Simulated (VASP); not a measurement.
Runs of VASP 6.6.1 on CeNiAsO. It takes space group P4/nmm (No. 129, tetragonal). The conventional cell has a = 4.015 Å, b = 4.015 Å, c = 7.907 Å, α = 90.00°, β = 90.00°, γ = 90.00°. Around Ce (site symmetry 4mm) lie 4 O at 2.35 Å. As (site symmetry 4mm) has 4 Ni at 2.33 Å as nearest neighbours. Ni (site symmetry -4m2) has 4 As at 2.33 Å as nearest neighbours. O (site symmetry -4m2) is surrounded by 4 Ce at 2.35 Å. The cell is a database's computed one.

```csv
level,potentials or basis,gap on the mesh (eV),pressure (GPa),moment (μB),relaxed volume (Å³/atom),largest force (eV/Å)
RPBE,"VASP PAW PBE potentials, release 64 (Ce, As, Ni, O)",none,0.0,0.00,16.49,0.01
PBE,"VASP PAW PBE potentials, release 64 (Ce, As, Ni, O)",none,0.0,0.00,16.02,-
revPBE,"VASP PAW PBE potentials, release 64 (Ce, As, Ni, O)",none,0.1,0.00,16.34,0.01
LDA,"VASP PAW LDA potentials, release 64 (Ce, As, Ni, O)",none,0.1,0.00,(a),0.01
PBEsol,"VASP PAW PBE potentials, release 64 (Ce, As, Ni, O)",none,0.0,0.00,(b),-
```

Alike in all rows: task relaxation of cell and atoms; spin collinear, ferromagnetic start; cell relaxed; k mesh 5 × 5 × 3; cutoff (eV) 600; smearing fermi-dirac 0.05 eV.

Q: Fill in the values left out.

A: (a) 14.92; (b) 15.26.

Caveats: the magnetic or orbital state may not be the lowest; spin-orbit coupling is left out, which moves the levels of the heavy elements; without U or exact exchange the f levels are misplaced, which can close gaps and shift moments and volumes; the PAW data sets were made with another functional, which shifts forces and pressure a little (some runs).

A k mesh can miss the band edges, and the runs leave out spin-orbit coupling on As, Ce.

A gap of «none» marks a metal or a gap under the smearing width.

Wall time of the runs with 8 atoms in the input: PBE cell relaxation, 14 min; PBEsol cell relaxation, 14 min; revPBE cell relaxation, 14 min; RPBE cell relaxation, 19 min; LDA cell relaxation, 27 min. They ran on one MPI rank of Intel Xeon 6975P-C (Granite Rapids). Launch command: `mpirun -np 1 vasp_std > vasp.out`. Each time covers all that its run computed. The hosts were shared, so the times are rough.
